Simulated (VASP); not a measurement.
# BIr (P-6m2) in VASP: single point with PBEsol

Aim: the single point of BIr with PBEsol.

All numbers are computed with VASP 6.6.1; they aren't measurements. Logs are shortened: lines on timing, memory, paths and dates and some standing lists are left out, and cuts for length are marked.

## Step 1: The cell of the first run

It takes space group P-6m2 (No. 187, hexagonal). Conventional cell: a = 2.863 Å, b = 2.863 Å, c = 3.052 Å, α = 90.00°, β = 90.00°, γ = 120.00°. B (site symmetry -6m2) has 6 Ir at 2.25 Å and 8 B at 2.86 to 3.05 Å within 3.1 Å. Ir (site symmetry -6m2) has 6 B at 2.25 Å and 8 Ir at 2.86 to 3.05 Å within 3.1 Å.

## Step 2: Single point, PBEsol

File INCAR:

```
PREC     = Accurate       # precision mode
ENCUT    = 500            # plane-wave cutoff, eV
EDIFF    = 1E-6           # SCF threshold, eV
ISMEAR   = 0              # smearing method
SIGMA    = 0.15           # smearing width, eV
LREAL    = F              # projectors in reciprocal space
LASPH    = T              # aspherical terms in the spheres
NELM     = 120            # most SCF steps
ALGO     = Normal         # electronic algorithm
ISIF     = 2              # what is computed and relaxed
LWAVE    = F              # write WAVECAR
LCHARG   = F              # write CHGCAR
GGA      = PS             # functional
NBANDS   = 17             # bands
GGA_COMPAT= F
```

File KPOINTS:

```
Automatic mesh
0
Gamma
  21 21 20
```

File POSCAR:

```
BIr
1.0
    2.8627333063      0.0000000000      0.0000000000
   -1.4313666531      2.4791997675      0.0000000000
    0.0000000000      0.0000000000      3.0523131945
B Ir
1 1
Direct
    0.3333333333      0.6666666667      0.5000000000
    0.0000000000      0.0000000000      0.0000000000
```

Potentials or basis: VASP PAW PBE potentials, release 64 (B, Ir_sv_GW).

The run is started by

```bash
$ cat potpaw_PBE.64/B/POTCAR potpaw_PBE.64/Ir_sv_GW/POTCAR > POTCAR
$ mpirun -np 1 vasp_std > vasp.out
```

OUTCAR:

```text
PREC = Accurate
   ENCUT = 500
   EDIFF = 1E-6
   ISMEAR = 0
   LREAL = F
   LASPH = T
   NELM = 120
   ISIF = 2
   GGA = PS

 ion  position               nearest neighbor table
   1  0.333  0.667  0.500-   2 2.25   2 2.25   2 2.25   2 2.25   2 2.25   2 2.25
   2  0.000  0.000  0.000-   1 2.25   1 2.25   1 2.25   1 2.25   1 2.25   1 2.25

  LATTYP: Found a hexagonal cell.
 ALAT       =     2.8627333063
 C/A-ratio  =     1.0662233844

  Lattice vectors:

 A1 = (   2.8627333063,   0.0000000000,   0.0000000000)
 A2 = (  -1.4313666531,   2.4791997675,   0.0000000000)
 A3 = (   0.0000000000,   0.0000000000,   3.0523131945)

Analysis of symmetry for initial positions (statically):
=====================================================================
 Subroutine PRICEL returns:
 Original cell was already a primitive cell.

 Routine SETGRP: Setting up the symmetry group for a
 hexagonal supercell.

 Subroutine GETGRP returns: Found 12 space group operations
 (whereof 12 operations were pure point group operations)
 out of a pool of 24 trial point group operations.

The static configuration has the point symmetry D_3h.

Analysis of symmetry for dynamics (positions and initial velocities):
=====================================================================
 Subroutine PRICEL returns:
 Original cell was already a primitive cell.

 Routine SETGRP: Setting up the symmetry group for a
 hexagonal supercell.

 Subroutine GETGRP returns: Found 12 space group operations
 (whereof 12 operations were pure point group operations)
 out of a pool of 24 trial point group operations.

The dynamic configuration has the point symmetry D_3h.

 Subroutine INISYM returns: Found 12 space group operations
 (whereof 12 operations are pure point group operations),
 and found     1 'primitive' translations

----------------------------------------------------------------------------------------

                                     Primitive cell

  volume of cell :      21.6631

  direct lattice vectors                    reciprocal lattice vectors
     2.862733306  0.000000000  0.000000000     0.349316507  0.201677980  0.000000000
    -1.431366653  2.479199767  0.000000000     0.000000000  0.403355959  0.000000000
     0.000000000  0.000000000  3.052313194     0.000000000  0.000000000  0.327620377

  length of vectors
     2.862733306  2.862733306  3.052313194     0.403355959  0.403355959  0.327620377

  position of ions in fractional coordinates (direct lattice)
     0.333333333  0.666666667  0.500000000
     0.000000000  0.000000000  0.000000000

  ion indices of the primitive-cell ions
   primitive index   ion index
                 1           1
                 2           2

----------------------------------------------------------------------------------------

 KPOINTS: Automatic mesh

Automatic generation of k-mesh.
 Grid dimensions read from file:
 generate k-points for:   21   21   20

 Generating k-lattice:

  Cartesian coordinates                     Fractional coordinates (reciprocal lattice)
     0.016634119  0.009603713  0.000000000     0.047619048 -0.000000000  0.000000000
     0.000000000  0.019207427  0.000000000     0.000000000  0.047619048  0.000000000
     0.000000000  0.000000000  0.016381019     0.000000000  0.000000000  0.050000000

  Length of vectors
     0.019207427  0.019207427  0.016381019

  Shift w.r.t. Gamma in fractional coordinates (k-lattice)
     0.000000000  0.000000000  0.000000000

 Subroutine IBZKPT returns following result:
 ===========================================

 Found    528 irreducible k-points:

 Following reciprocal coordinates:
            Coordinates               Weight
  0.000000  0.000000  0.000000      1.000000
  0.047619 -0.000000  0.000000      6.000000
  0.095238  0.000000  0.000000      6.000000
  0.142857  0.000000  0.000000      6.000000
  0.190476  0.000000  0.000000      6.000000
  0.238095 -0.000000  0.000000      6.000000
[... 16 lines left out ...]
  0.142857  0.095238  0.000000     12.000000
  0.190476  0.095238  0.000000     12.000000
 [... further k-points ...]
   k-points           NKPTS =    528   k-points in BZ     NKDIM =    528   number of bands    NBANDS=     17
   number of dos      NEDOS =    301   number of ions     NIONS =      2
   total plane-waves  NPLWV =  13824
   dimension x,y,z NGX =    24 NGY =   24 NGZ =   24
   dimension x,y,z NGXF=    48 NGYF=   48 NGZF=   48
   ions per type =               1   1
   NGX,Y,Z   is equivalent  to a cutoff of  13.94, 13.94, 13.07 a.u.
   NGXF,Y,Z  is equivalent  to a cutoff of  27.87, 27.87, 26.14 a.u.
 SYSTEM =  unknown system
   PREC   = accura    normal or accurate (medium, high low for compatibility)
   ISTART =      0    job   : 0-new  1-cont  2-samecut
   ICHARG =      2    charge: 1-file 2-atom 10-const
   ISPIN  =      1    spin polarized calculation?
   LNONCOLLINEAR =      F non collinear calculations
   LSORBIT =      F    spin-orbit coupling
   LASPH  =      T    aspherical Exc in radial PAW
   ENCUT  =  500.0 eV  36.75 Ry    6.06 a.u.   5.22  5.22  5.57*2*pi/ulx,y,z
   NELM   =    120;   NELMIN=  2; NELMDL= -5     # of ELM steps
   EDIFF  = 0.1E-05   stopping-criterion for ELM
   LREAL  =      F    real-space projection
   EDIFFG = 0.1E-04   stopping-criterion for IOM
   NSW    =      0    number of steps for IOM
   IBRION =     -1    ionic relax: 0-MD 1-quasi-New 2-CG
   NFREE  =      0    steps in history (QN), initial steepest desc. (CG)
   ISIF   =      2    stress and relaxation
   ISYM   =      2    0-nonsym 1-usesym 2-fastsym
   POTIM  = 0.5000    time-step for ionic-motion
   TEBEG  =    0.0;   TEEND  =   0.0 temperature during run
   PSTRESS=    0.0 pullay stress
   NELECT =      20.0000    total number of electrons
   NUPDOWN=      -1.0000    fix difference up-down
   EMIN   =  10.00;   EMAX   =-10.00  energy-range for DOS
   EFERMI =   0.00;   METHOD = LEGACY
   ISMEAR =     0;   SIGMA  =   0.15  broadening in eV -4-tet -1-fermi 0-gaus
   EFERMI_NEDOS =   21; number of points for ismear=-14 and -15
   IALGO  =     38    algorithm
   IMIX   =      4    mixing-type and parameters
     AMIX     =   0.40;   BMIX     =  1.00
     AMIX_MAG =   1.60;   BMIX_MAG =  1.00
  volume/ion in A,a.u.               =      10.83        73.10
  Fermi-wavevector in a.u.,A,eV,Ry     =   1.594083  3.012381 34.573783  2.541101
  Thomas-Fermi vector in A             =   2.692213
   LORBIT       =      0    0 simple, 1 ext, 2 COOP (PROOUT), +10 PAW based schemes
   GGA     = PS    functional components
   LHFCALC =     F    Hartree Fock is set to
   AEXX    =    0.0000 exact exchange contribution
   IVDW    =     0    specifies the selected vdW correction
   LEPSILON=     F    determine dielectric tensor
   LRPA    =     F    only Hartree local field effects (RPA)
 non-spin polarized calculation
 Gauss-broadening in eV      SIGMA  =   0.15
  energy-cutoff  :      500.00
  volume of cell :       21.66
 maximum number of plane-waves:       564
 NGX is ok and might be reduce to    24
   NGX = 11   NGY = 11   NGZ = 11

 number of electron      20.0000000 magnetization

 Free energy of the ion-electron system (eV)
  ---------------------------------------------------
  ext. energy  EPLUGINS =         0.00000000
  ---------------------------------------------------
  free energy    TOTEN  =       -17.61854970 eV

  energy without entropy =      -17.60872338  energy(sigma->0) =      -17.61363654

 E-fermi :  10.9397     XC(G=0): -13.6912

 val. band max:       10.9356380390   @ k =   0.2381   0.0952   0.4000
 cond. band min:      10.9421659588   @ k =   0.4286   0.1429   0.4000
 fundamental gap:      0.0065279198
 Fermi energy:        10.9396652843

 k-point     1 :       0.0000    0.0000    0.0000
  band No.  band energies     occupation
      1     -82.1540      2.00000
      2     -39.0421      2.00000
      3     -38.7848      2.00000
      4     -38.7848      2.00000
      5      -2.4625      2.00000
      6       4.5289      2.00000
[... 9 lines left out ...]
     16      26.2342      0.00000
     17      26.2342      0.00000

 k-point     2 :       0.0476   -0.0000    0.0000
  band No.  band energies     occupation
      1     -82.1537      2.00000
      2     -39.0418      2.00000
      3     -38.7931      2.00000
      4     -38.7869      2.00000
      5      -2.4006      2.00000
      6       4.5640      2.00000
[... 9 lines left out ...]
     16      26.4018      0.00000
     17      26.4222      0.00000

 k-point     3 :       0.0952    0.0000    0.0000
  band No.  band energies     occupation
      1     -82.1524      2.00000
      2     -39.0387      2.00000
      3     -38.8172      2.00000
      4     -38.7927      2.00000
      5      -2.2173      2.00000
      6       4.6622      2.00000
[... 9 lines left out ...]
     16      26.8202      0.00000
     17      26.8825      0.00000

 k-point     4 :       0.1429    0.0000    0.0000
  band No.  band energies     occupation
      1     -82.1502      2.00000
      2     -39.0337      2.00000
      3     -38.8541      2.00000
      4     -38.8017      2.00000
      5      -1.9202      2.00000
      6       4.7927      2.00000
[... 9 lines left out ...]
     16      27.1332      0.00000
     17      27.6202      0.00000
[... 343 lines left out ...]
      1     -82.1489      2.00000
      2     -39.0305      2.00000
      3     -38.8733      2.00000
      4     -38.8087      2.00000
      5      -1.7455      2.00000
      6       4.8610      2.00000
[... 9 lines left out ...]
     16      27.2656      0.00000
     17      27.7232      0.00000

 k-point    23 :       0.1429    0.0952    0.0000
  band No.  band energies     occupation
      1     -82.1463      2.00000
      2     -39.0245      2.00000
      3     -38.9160      2.00000
      4     -38.8222      2.00000
      5      -1.3523      2.00000
      6       4.9090      2.00000
[... 9 lines left out ...]
     16      27.0683      0.00000
     17      27.2281      0.00000

 k-point    24 :       0.1905    0.0952    0.0000
  band No.  band energies     occupation
      1     -82.1433      2.00000
      2     -39.0180      2.00000
      3     -38.9632      2.00000
      4     -38.8377      2.00000
      5      -0.8743      2.00000
      6       4.7778      2.00000
[... 9 lines left out ...]
     16      26.5742      0.00000
     17      26.8971      0.00000

 [... further k-points ...]

------------------------ aborting loop because EDIFF is reached ----------------------------------------

  FORCE on cell =-STRESS in cart. coord.  units (eV):
  Direction    XX          YY          ZZ          XY          YZ          ZX
  --------------------------------------------------------------------------------------
  -------------------------------------------------------------------------------------
  Total       -1.3137429     -1.3137429     -2.5689119     -0.0000000     -0.0000000      0.0000000
  in kB      -97.1626772    -97.1626772   -189.9933026     -0.0000000     -0.0000000      0.0000000
  external PRESSURE =    -128.1062190 kB  Pullay stress =       0.0000000 kB

 VOLUME and BASIS-vectors are now :
 -----------------------------------------------------------------------------
  energy-cutoff  :      500.00
  volume of cell :       21.66
      direct lattice vectors                 reciprocal lattice vectors
     2.862733306  0.000000000  0.000000000     0.349316507  0.201677980  0.000000000
    -1.431366653  2.479199767  0.000000000     0.000000000  0.403355959  0.000000000
     0.000000000  0.000000000  3.052313194     0.000000000  0.000000000  0.327620377

 POSITION                                       TOTAL-FORCE (eV/Angst)
 -----------------------------------------------------------------------------------
     -0.00000      1.65280      1.52616         0.000000     -0.000000      0.000000
      0.00000      0.00000      0.00000        -0.000000      0.000000      0.000000
 -----------------------------------------------------------------------------------
    total drift:                               -0.000000      0.000000      0.000000

  FREE ENERGIE OF THE ION-ELECTRON SYSTEM (eV)
  ---------------------------------------------------
  free  energy   TOTEN  =       -17.6185497027 eV

  energy  without entropy=      -17.6087233799  energy(sigma->0) =      -17.61363654
```

Run time: 98 s. Hardware: 1 thread of Intel Xeon Platinum 8259CL at 2.50GHz (Skylake/Cascade Lake), shared host; peak memory 0.31 GiB.

What came out:

- Free energy: -17.6185 eV
- Pressure: -12.8 GPa
- Band gap on the k mesh: zero (bands 10 and 11 overlap by 2.00 eV)

Stress tensor (GPa, compression positive):
```
 -9.72   0.00   0.00
  0.00  -9.72   0.00
  0.00   0.00 -19.00
```

Caveat: the stress differs along the axes, from -19 to -10 GPa; the PAW data sets were made with another functional, which shifts forces and pressure a little; spin-orbit coupling is left out, which moves the levels of the heavy elements.
